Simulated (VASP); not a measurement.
# Which native defect does GaS form most easily?, part 8 of 17

Aim: formation energies of the vacancies and antisites of GaS, in the two limits of its composition. The start is a cell from a database of measured crystal structures.

VASP 6.6.1, plane waves and PAW; the level of theory is named at each step.

So far. Step 7 (Relaxing the atoms): The run ended after 5 ionic steps, 0.018 eV below its first step, once the forces on the free atoms met EDIFFG = -0.03. Step 7 (Relaxing the atoms): Energy at zero smearing: -32.88742 eV.

### 9. Going on with the relaxation, 31 atoms, spin collinear, charge 0

Level of this step: PBE, spin-polarised, with small moments to start from; plane waves and PAW (Ga, S) (VASP).

The relaxation goes on from where it stopped.

Contents of INCAR:

```
SYSTEM = Ga15S16
PREC = Normal
ENCUT = 300
EDIFF = 1E-05
NELM = 120
ISMEAR = 0
SIGMA = 0.05
LREAL = Auto
ALGO = Fast
GGA = PE
ISPIN = 2
MAGMOM = 0 0 0 0 0 0 0 0.6 0 0 0 0 0 0 0 0 0 0 0 0.6 0.6 0.6 0 0 0 0 0 0 0 0 0
LORBIT = 11
LWAVE = True
LCHARG = .TRUE.
NCORE = 8
IBRION = 2
NSW = 50
ISIF = 2
EDIFFG = -0.03
POTIM = 0.25
MAXMIX = 40
ISYM = 0
```

Contents of POSCAR:

```
Ga15S16
1.0
    7.2862163590      0.0000000000      0.0000000000
   -3.6431081796      6.3100484646      0.0000000000
    0.0000000000      0.0000000000     17.0378239567
Ga S
15 16
Direct
    0.3228721340      0.6595956618      0.8333638318
    0.8377857197      0.1746721946      0.8329886274
    0.8386979608      0.6598374149      0.8336861171
    0.1664896873      0.3345068950      0.3218891620
    0.1666242313      0.8334241145      0.3219365269
    0.6679111832      0.3345334977      0.3218877477
    0.6669586614      0.8341308504      0.3217778008
    0.3332476534      0.1672157843      0.6255979113
    0.3415935729      0.6711893461      0.6874019411
    0.8286306071      0.1576170914      0.6871777511
    0.8297275465      0.6712462232      0.6875159965
    0.1668431115      0.3336848446      0.1766761118
    0.1668538529      0.8340796544      0.1766921337
    0.6665946043      0.3337254941      0.1766703629
    0.6667835710      0.8339047665      0.1766317103
    0.3337303716      0.1675767869      0.3860960659
    0.3337566637      0.6674613878      0.3861149258
    0.8334992526      0.1671369744      0.3861409185
    0.8335359961      0.6674684827      0.3860966678
    0.1744462617      0.3222397486      0.8837461016
    0.1699037060      0.8376291109      0.8893884642
    0.6531280999      0.3243773313      0.8860215533
    0.6663845896      0.8315757349      0.8881013408
    0.3334386963      0.1671801403      0.1131162297
    0.3333183029      0.6671109800      0.1132663711
    0.8334834848      0.1672299851      0.1131862549
    0.8334450537      0.6671595213      0.1132391048
    0.1576060607      0.3425077009      0.6118224868
    0.1576536899      0.8157169856      0.6114808184
    0.6838527441      0.3423557500      0.6118261951
    0.6661279789      0.8324530757      0.6178374290
```

Contents of KPOINTS:

```
Automatic mesh
0
Gamma
2 2 1
0 0 0
```

Potentials, in the order of the species: Ga and S (PBE family, release 64).

Started as:

```
mpirun -np 8 vasp_std
```

Output:

```text
[... set-up lines as in an earlier step ...]
 entering main loop
       N       E                     dE             d eps       ncg     rms          rms(c)
DAV:   1     0.603437219072E+03    0.60344E+03   -0.40517E+04  1416   0.860E+02
DAV:   2    -0.622115601852E+02   -0.66565E+03   -0.64224E+03  1750   0.188E+02
DAV:   3    -0.128893862805E+03   -0.66682E+02   -0.65884E+02  1640   0.649E+01
DAV:   4    -0.131217493798E+03   -0.23236E+01   -0.23076E+01  1832   0.130E+01
DAV:   5    -0.131272937250E+03   -0.55443E-01   -0.55247E-01  1744   0.213E+00    0.249E+01
RMM:   6    -0.126844372926E+03    0.44286E+01   -0.90496E+00  1392   0.584E+00    0.160E+01
RMM:   7    -0.126543646264E+03    0.30073E+00   -0.69509E+00  1401   0.540E+00    0.619E+00
RMM:   8    -0.126517543357E+03    0.26103E-01   -0.87640E-01  1400   0.239E+00    0.219E+00
RMM:   9    -0.126492606055E+03    0.24937E-01   -0.28658E-01  1392   0.131E+00    0.813E-01
RMM:  10    -0.126497863262E+03   -0.52572E-02   -0.96342E-02  1447   0.689E-01    0.631E-01
RMM:  11    -0.126498322508E+03   -0.45925E-03   -0.17569E-02  1476   0.321E-01    0.329E-01
RMM:  12    -0.126497876956E+03    0.44555E-03   -0.10281E-02  1404   0.200E-01    0.223E-01
RMM:  13    -0.126497966721E+03   -0.89765E-04   -0.33127E-03  1440   0.130E-01    0.103E-01
RMM:  14    -0.126498271557E+03   -0.30484E-03   -0.10528E-03  1475   0.785E-02    0.627E-02
RMM:  15    -0.126498317066E+03   -0.45509E-04   -0.27922E-04  1437   0.414E-02    0.410E-02
RMM:  16    -0.126498379052E+03   -0.61987E-04   -0.23721E-04  1340   0.327E-02    0.298E-02
RMM:  17    -0.126498386328E+03   -0.72762E-05   -0.64067E-05  1137   0.182E-02
   1 F= -.12649839E+03 E0= -.12649357E+03  d E =-.126498E+03  mag=     1.0149
 curvature:   0.00 expect dE= 0.000E+00 dE for cont linesearch  0.000E+00
 trial: gam= 0.00000 g(F)=  0.120E-02 g(S)=  0.000E+00 ort = 0.000E+00 (trialstep = 0.100E+01)
 search vector abs. value=  0.120E-02
 bond charge predicted
       N       E                     dE             d eps       ncg     rms          rms(c)
DAV:   1    -0.126499340220E+03   -0.96117E-03   -0.19448E-02  1591   0.295E-01    0.822E-02
RMM:   2    -0.126499422189E+03   -0.81969E-04   -0.10331E-03  1326   0.809E-02    0.208E-02
RMM:   3    -0.126499439564E+03   -0.17375E-04   -0.19529E-04  1227   0.364E-02    0.227E-02
RMM:   4    -0.126499442437E+03   -0.28727E-05   -0.39217E-05  1003   0.158E-02
   2 F= -.12649944E+03 E0= -.12649463E+03  d E =-.105611E-02  mag=     1.0044
[... from here on, the cycles between the ionic steps are left out ...]
   3 F= -.12650069E+03 E0= -.12649589E+03  d E =-.230404E-02  mag=     0.9950
   4 F= -.12650172E+03 E0= -.12649692E+03  d E =-.102802E-02  mag=     1.0003
   5 F= -.12650362E+03 E0= -.12649883E+03  d E =-.292978E-02  mag=     1.0001
   6 F= -.12650384E+03 E0= -.12649905E+03  d E =-.315385E-02  mag=     1.0020
   7 F= -.12650483E+03 E0= -.12650004E+03  d E =-.990677E-03  mag=     1.0012
   8 F= -.12650502E+03 E0= -.12650022E+03  d E =-.117746E-02  mag=     0.9994
   9 F= -.12650504E+03 E0= -.12650023E+03  d E =-.119079E-02  mag=     0.9996
  10 F= -.12650505E+03 E0= -.12650025E+03  d E =-.120181E-02  mag=     0.9995
  11 F= -.12650505E+03 E0= -.12650025E+03  d E =-.120317E-02  mag=     0.9994
 curvature:  -1.14 expect dE=-0.210E-03 dE for cont linesearch -0.827E-07
 trial: gam= 0.39193 g(F)=  0.185E-03 g(S)=  0.000E+00 ort = 0.102E-04 (trialstep = 0.253E+01)
 search vector abs. value=  0.413E-03
 bond charge predicted
       N       E                     dE             d eps       ncg     rms          rms(c)
DAV:   1    -0.126505043640E+03    0.53257E-05   -0.52457E-02  1392   0.489E-01    0.108E-01
RMM:   2    -0.126505287952E+03   -0.24431E-03   -0.25352E-03  1392   0.131E-01    0.973E-02
RMM:   3    -0.126505390466E+03   -0.10251E-03   -0.89457E-04  1287   0.684E-02    0.998E-02
RMM:   4    -0.126505382683E+03    0.77824E-05   -0.14319E-04  1276   0.312E-02    0.907E-02
RMM:   5    -0.126505353593E+03    0.29090E-04   -0.25759E-05   951   0.137E-02    0.728E-02
RMM:   6    -0.126505321199E+03    0.32394E-04   -0.87074E-05  1127   0.158E-02    0.391E-02
RMM:   7    -0.126505319834E+03    0.13657E-05   -0.64023E-06   645   0.686E-03
  12 F= -.12650532E+03 E0= -.12650052E+03  d E =-.272448E-03  mag=     0.9984
 trial-energy change:   -0.000272  1 .order   -0.000331   -0.000479   -0.000184
 step:   4.1072(harm=  4.1072)  dis= 0.00355  next Energy=  -126.505436 (dE=-0.388E-03)
 reached required accuracy - stopping structural energy minimisation
 writing wavefunctions
```

Wall time 2.2 min (8 MPI ranks of Intel Xeon Platinum 8259CL at 2.50GHz (Skylake/Cascade Lake), shared host); peak memory 1.2 GiB.

OUTCAR, selected parts (step 9):

```text
   NELECT =     141.0000    total number of electrons

 E-fermi :   1.3134

 spin component 1
 k-point     1 :       0.0000    0.0000    0.0000
  band No.  band energies     occupation
    ...
     67       0.1360      1.00000
     68       0.3678      1.00000
     69       0.9855      1.00000
     70       0.9888      1.00000
     71       1.0717      1.00000
     72       2.4134      0.00000
     73       2.8545      0.00000
     74       3.1484      0.00000
     75       3.3183      0.00000
     76       3.3195      0.00000
    ...

 k-point     2 :       0.5000   -0.0000    0.0000
  band No.  band energies     occupation
    ...
     67       0.5886      1.00000
     68       0.7009      1.00000
     69       0.7942      1.00000
     70       0.8160      1.00000
     71       1.0456      1.00000
     72       3.5421      0.00000
     73       3.5557      0.00000
     74       3.9326      0.00000
     75       4.0081      0.00000
     76       4.0318      0.00000
    ...

  Total        2.2728033      2.3251206     -0.1157585     -0.0155987      0.0054610     -0.0031602
  in kB        4.6486148      4.7556203     -0.2367634     -0.0319043      0.0111694     -0.0064636
  external PRESSURE =       3.0558239 kB  Pullay stress =       0.0000000 kB

 POSITION                                       TOTAL-FORCE (eV/Angst)
 -----------------------------------------------------------------------------------
     -0.04583      4.16150     14.19200        -0.000262     -0.003809      0.004580
      5.47216      1.10066     14.18522        -0.001986     -0.001164      0.010688
      3.69888      4.16366     14.19487        -0.002206     -0.007189      0.005922
     -0.00454      2.10951      5.48566         0.000875     -0.000769     -0.000939
     -1.82224      5.25820      5.48499         0.000580     -0.000098     -0.000064
      3.64631      2.10985      5.48555        -0.001542     -0.001557     -0.001318
      1.82062      5.26299      5.48553         0.000656     -0.001006     -0.000757
      1.81850      1.05519     10.65210         0.002039      0.003498      0.016558
      0.06136      4.24809     11.70965         0.006078     -0.004726     -0.003044
      5.46124      0.97114     11.70554         0.006693      0.001168     -0.004818
      3.58121      4.24535     11.71317        -0.004394     -0.001611     -0.009377
     -0.00032      2.10610      3.00975         0.001636     -0.000658      0.001206
     -1.82271      5.26294      3.00929         0.000197      0.001527      0.000299
      3.64113      2.10602      3.00962        -0.002418     -0.000692      0.001828
      1.82023      5.26189      3.01236        -0.000250      0.000095     -0.000800
      1.82098      1.05530      6.58183        -0.001208      0.000344     -0.001747
     -0.00031      4.21075      6.58057        -0.001147     -0.001002      0.002710
      5.46397      1.05506      6.58103        -0.000077     -0.000136      0.003166
      3.64203      4.21098      6.58043        -0.000336     -0.001016      0.004003
      0.08363      2.04278     15.07305        -0.009327      0.010881     -0.006252
     -1.81542      5.27452     15.14578         0.005886      0.011883     -0.024472
      3.59292      2.05423     15.10164         0.004727      0.001747     -0.015017
      1.82579      5.24865     15.12918         0.000760     -0.002066      0.025982
      1.82033      1.05515      1.92780         0.000299     -0.000168      0.002216
[...]
-----------------------------------------------------------------------------------
    total drift:                                0.010129     -0.026778      0.019557

  FREE ENERGIE OF THE ION-ELECTRON SYSTEM (eV)
  ---------------------------------------------------
  free  energy   TOTEN  =      -126.5053198337 eV

  energy  without entropy=     -126.4957135748  energy(sigma->0) =     -126.50051670

 magnetization (x)
# of ion       s       p       d       tot
------------------------------------------
    1       -0.003  -0.005   0.007  -0.002
    2       -0.003  -0.005   0.007  -0.001
    3       -0.004  -0.005   0.007  -0.002
    4       -0.000   0.000   0.000  -0.000
    5       -0.000   0.000  -0.000  -0.000
    6       -0.000   0.000   0.000  -0.000
    7       -0.000  -0.000   0.000  -0.000
    8       -0.000  -0.001  -0.000  -0.001
    9       -0.000   0.001  -0.000   0.001
   10        0.000   0.001  -0.000   0.001
   11       -0.000   0.000  -0.000   0.000
   12       -0.000   0.000   0.000   0.000
   13       -0.000   0.000   0.000   0.000
   14       -0.000   0.000   0.000   0.000
   15       -0.000  -0.000  -0.000  -0.000
   16       -0.000  -0.000   0.000  -0.000
   17       -0.000   0.000   0.000   0.000
   18       -0.000   0.000   0.000   0.000
   19       -0.000   0.000   0.000   0.000
   20        0.006   0.202   0.000   0.209
   21        0.007   0.214   0.000   0.220
   22        0.006   0.209   0.000   0.215
   23       -0.000   0.004   0.000   0.004
[...]
--------------------------------------------------
tot          0.008   0.615   0.020   0.644

[... 6 parts as in an earlier step ...]

[... 10 further parts left out ...]
```

The steps of the relaxation:

```csv
step,energy less that of the first step (eV),largest force (eV/Å)
1,0.0000,0.1356
2,-0.0011,0.1046
3,-0.0023,0.0756
4,-0.0033,0.0663
5,-0.0052,0.0533
6,-0.0055,0.0777
7,-0.0064,0.0356
8,-0.0066,0.0537
9,-0.0066,0.0461
10,-0.0067,0.0442
11,-0.0067,0.0409
12,-0.0069,0.0278
```

The atoms that moved most (Å):

```csv
atom,dx,dy,dz,length
S31,0.002,-0.001,-0.046,0.046
Ga10,-0.002,-0.023,-0.002,0.024
S20,-0.013,0.009,0.016,0.023
Ga9,0.018,0.013,-0.002,0.022
Ga11,-0.019,0.010,-0.001,0.021
S29,0.000,0.002,0.019,0.019
S22,0.016,0.007,0.006,0.018
S30,0.004,0.000,0.016,0.017
```

Final coordinates:

```cif
data_structure
_symmetry_space_group_name_H-M 'P 1'
_symmetry_Int_Tables_number 1
_cell_length_a 7.2862
_cell_length_b 7.2862
_cell_length_c 17.0378
_cell_angle_alpha 90.000
_cell_angle_beta 90.000
_cell_angle_gamma 120.000
_cell_volume 783.34
loop_
_atom_site_label
_atom_site_type_symbol
_atom_site_fract_x
_atom_site_fract_y
_atom_site_fract_z
_atom_site_occupancy
Ga1 Ga 0.32346 0.65950 0.83297 1
Ga2 Ga 0.83824 0.17443 0.83257 1
Ga3 Ga 0.83758 0.65985 0.83314 1
Ga4 Ga 0.16653 0.33431 0.32197 1
Ga5 Ga 0.16656 0.83331 0.32193 1
Ga6 Ga 0.66762 0.33436 0.32196 1
Ga7 Ga 0.66690 0.83407 0.32196 1
Ga8 Ga 0.33319 0.16722 0.62520 1
Ga9 Ga 0.34503 0.67323 0.68727 1
Ga10 Ga 0.82648 0.15390 0.68703 1
Ga11 Ga 0.82790 0.67279 0.68748 1
Ga12 Ga 0.16684 0.33377 0.17665 1
Ga13 Ga 0.16687 0.83406 0.17662 1
Ga14 Ga 0.66661 0.33376 0.17664 1
Ga15 Ga 0.66676 0.83389 0.17680 1
S16 S 0.33354 0.16724 0.38631 1
S17 S 0.33361 0.66731 0.38623 1
S18 S 0.83351 0.16720 0.38626 1
S19 S 0.83352 0.66735 0.38622 1
S20 S 0.17334 0.32373 0.88468 1
S21 S 0.16879 0.83589 0.88895 1
S22 S 0.65589 0.32555 0.88636 1
S23 S 0.66648 0.83179 0.88798 1
S24 S 0.33344 0.16722 0.11315 1
S25 S 0.33351 0.66721 0.11325 1
S26 S 0.83340 0.16712 0.11323 1
S27 S 0.83336 0.66724 0.11327 1
S28 S 0.15739 0.34245 0.61274 1
S29 S 0.15782 0.81606 0.61260 1
S30 S 0.68436 0.34240 0.61278 1
S31 S 0.66637 0.83233 0.61514 1
```

This step gave:

```yaml
electronic_cycles: 67
electrons: 141
free_energy_toten: -126.5053 eV
energy_at_zero_smearing: -126.5005 eV
fermi_energy: 1.313 eV
moment_of_the_cell_from_the_last_line_of_the_log: 0.9984 μB
```

Spin moment in the PAW sphere by element, in μB:

```
element  atoms   mean  spread (r.m.s.)   least  largest
     Ga     15  0.000            0.001  -0.002    0.001
      S     16  0.040            0.084  -0.001    0.220
```

The atoms nearest the centre:

| atom | distance (Å) | spin moment in the PAW sphere (μB) |
| --- | --- | --- |
| S20 | 2.26 | 0.209 |
| S22 | 2.31 | 0.215 |
| S21 | 2.37 | 0.220 |
| Ga8 | 3.36 | -0.001 |
| Ga1 | 3.63 | -0.002 |
| Ga3 | 3.64 | -0.002 |
| Ga2 | 3.64 | -0.001 |
| S30 | 4.21 | 0.000 |
| S29 | 4.21 | 0.000 |
| S28 | 4.21 | 0.000 |
| Ga9 | 4.31 | 0.001 |
| Ga11 | 4.31 | 0.000 |
| Ga10 | 4.31 | 0.001 |
| S23 | 4.34 | 0.004 |

Spin density in the ac plane at fractional y = 0.167, through the centre, with atoms of Ga and S within 0.45 Å of it.

Ten even steps from '_' (-0.14 × 1e-2 e/Å³) to '@' (2.47 × 1e-2 e/Å³), each cell a mean:
```
________________________________________
..____....________......__....________..
::==%%@@++::____::++@@@@==::..________..
..++@@@@++::____..++@@@@++..____________
__..::::..________..::::..______________
________________________________________
________________________________________
________________________________________
________________________________________
________________________________________
________________________________________
________________________________________
________________________________________
________________________________________
________________________________________
________________________________________
________________________________________
________________________________________
________________________________________
________________________________________
________________________________________
________________________________________
________________________________________
________________________________________
```
Columns run along a (7.3 Å), rows up along c (17.0 Å). Atoms in or near the plane, at fractional coordinates: Ga at (0.84, 0.83), Ga at (0.33, 0.63), Ga at (0.83, 0.69), S at (0.33, 0.39), S at (0.83, 0.39), S at (0.33, 0.11), S at (0.83, 0.11).

Valence density in the ac plane at fractional y = 0.167, through the centre, with atoms of Ga and S within 0.45 Å of it. It is the smooth field of the valence electrons, not physical close to the nuclei.

Ten even steps from '_' (0.0 e/Å³) to '@' (1.0 e/Å³), each cell a mean:
```
________________________________________
........____________........____________
::----::..________..::----::::........::
::::::....__________..::::::::..____..::
..________________________..............
____________________________..::----::..
____________________________..::::::::..
....______........______........____....
::::::::::..____..::::::::::::........::
::::::::::........::::::::::..________..
________________________________________
________________________________________
____________....________________....____
________::++%%##++::________::++####++::
::__..::**@@==++@@++::____::**@@==++@@++
::....::==##%%%%##==::....::==##%%%%##==
........................................
________________________________________
__....________________....______________
........::::----::..........::::----::..
::....::++@@##%%%%++::....::++@@##%%%%++
..____::++@@**##@@++..____::++@@**##@@++
________..--++++--..________..--++++--..
________________________________________
```
Columns run along a (7.3 Å), rows up along c (17.0 Å). Atoms in or near the plane, at fractional coordinates: Ga at (0.84, 0.83), Ga at (0.33, 0.63), Ga at (0.83, 0.69), S at (0.33, 0.39), S at (0.83, 0.39), S at (0.33, 0.11), S at (0.83, 0.11).

The run ended after 12 ionic steps, 0.007 eV below its first step, once the forces on the free atoms met EDIFFG = -0.03.

The 4 first neighbours (Ga and S) lie 2.40 Å from the site on average (2.37 to 2.48) in the perfect crystal and 2.58 Å on average after the relaxation (+7.6 %, spread from 2.26 to 3.36 Å).

Levels at the Fermi energy are partly filled: the carrier is shared among close levels or spread over a band.

[end of part 8 of 17]

[Lines on the potential files, build, host, timing and source positions are cut from VASP's logs without a mark.]

[Logs are printed without paths, hosts, clocks, repeated set-up lines and the standing remarks that a program may print on its own settings, such as how far it seeks lower states.]

[Hosts, paths, dates, database ids (printed as entryN), source tags and the programs' standing remarks are cut or masked in the printed files.]

[In band tables of VASP the shares of atoms and orbitals are scaled to a sum of 1 inside the atoms' spheres.]

[Runs that stopped without an error message from VASP are left out.]
